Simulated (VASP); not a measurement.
Here is a VASP 6.6.1 calculation.

File POSCAR:

```
LiZn3
1.0
    2.7981600000      0.0000000000      0.0000000000
   -1.3990800000      2.4232700000      0.0000000000
    0.0000000000      0.0000000000      8.8269400000
Li Zn
1 3
Direct
    0.0000000000      0.0000000000      0.0000000000
    0.0000000000      0.0000000000      0.5000000000
    0.6666666667      0.3333333333      0.2493800000
    0.6666666667      0.3333333333      0.7506200000
```

Contents of INCAR.step1:

```
PREC = Accurate ; ENCUT = 600
ISMEAR = -1 ; SIGMA = 0.02
LREAL = F ; LASPH = T
NELM = 80 ; GGA = PE
ALGO = Normal ; EDIFF = 1E-4
LWAVE = T ; LCHARG = F
```

INCAR.step2

```
PREC = Accurate ; ENCUT = 600
EDIFF = 1E-6 ; ISMEAR = -1
SIGMA = 0.02 ; LREAL = F
LASPH = T ; NELM = 80
ALGO = Normal ; ISIF = 3
LWAVE = F ; LCHARG = F
METAGGA = R2SCAN ; LMIXTAU = T
IVDW = 12 ; VDW_S6 = 1.0
VDW_S8 = 0.78981345 ; VDW_A1 = 0.49484001
VDW_A2 = 5.73083694 ; IBRION = 2
NSW = 80 ; EDIFFG = -0.01
ISTART = 1
```

Contents of KPOINTS:

```
regular mesh
0
Gamma
  7 7 2
```

Potentials or basis: VASP PAW PBE potentials, release 64 (Li_sv, Zn).

Launch:

```console
$ cat potpaw_PBE.64/Li_sv/POTCAR potpaw_PBE.64/Zn/POTCAR > POTCAR
$ cp INCAR.step1 INCAR
$ mpirun -np 1 vasp_std > vasp.out
$ cp INCAR.step2 INCAR
$ mpirun -np 1 vasp_std > vasp.out
```

(1) Estimate the dispersion energy per atom.

(2) What does it give for the relaxed volume?

(3) Predict the band gap on the k mesh.

(4) Predict the space group after relaxing (to 0.1 Å).

Answers

(1) -0.184 eV.

(2) 13.63 Å³/atom.

(3) zero (an odd number of electrons rules out a gap without spin polarisation).

(4) P-6m2 (No. 187).

Caveat: the k points lie up to 0.38 Å⁻¹ apart in the final cell, too coarse for converged energies and pressures of a metal; the cutoff is under 1.25 times the usual one of these potentials, so pressure, stress and relaxed cells hold a basis-set (Pulay) error; the PAW data sets were made with another functional, which shifts forces and pressure a little.

The r2SCAN+D3(BJ) cell relaxation behind this (4 atoms in its input) needed 12 min (wall time) on one MPI rank of Intel Xeon 8259CL. The host was shared, so the time is rough.
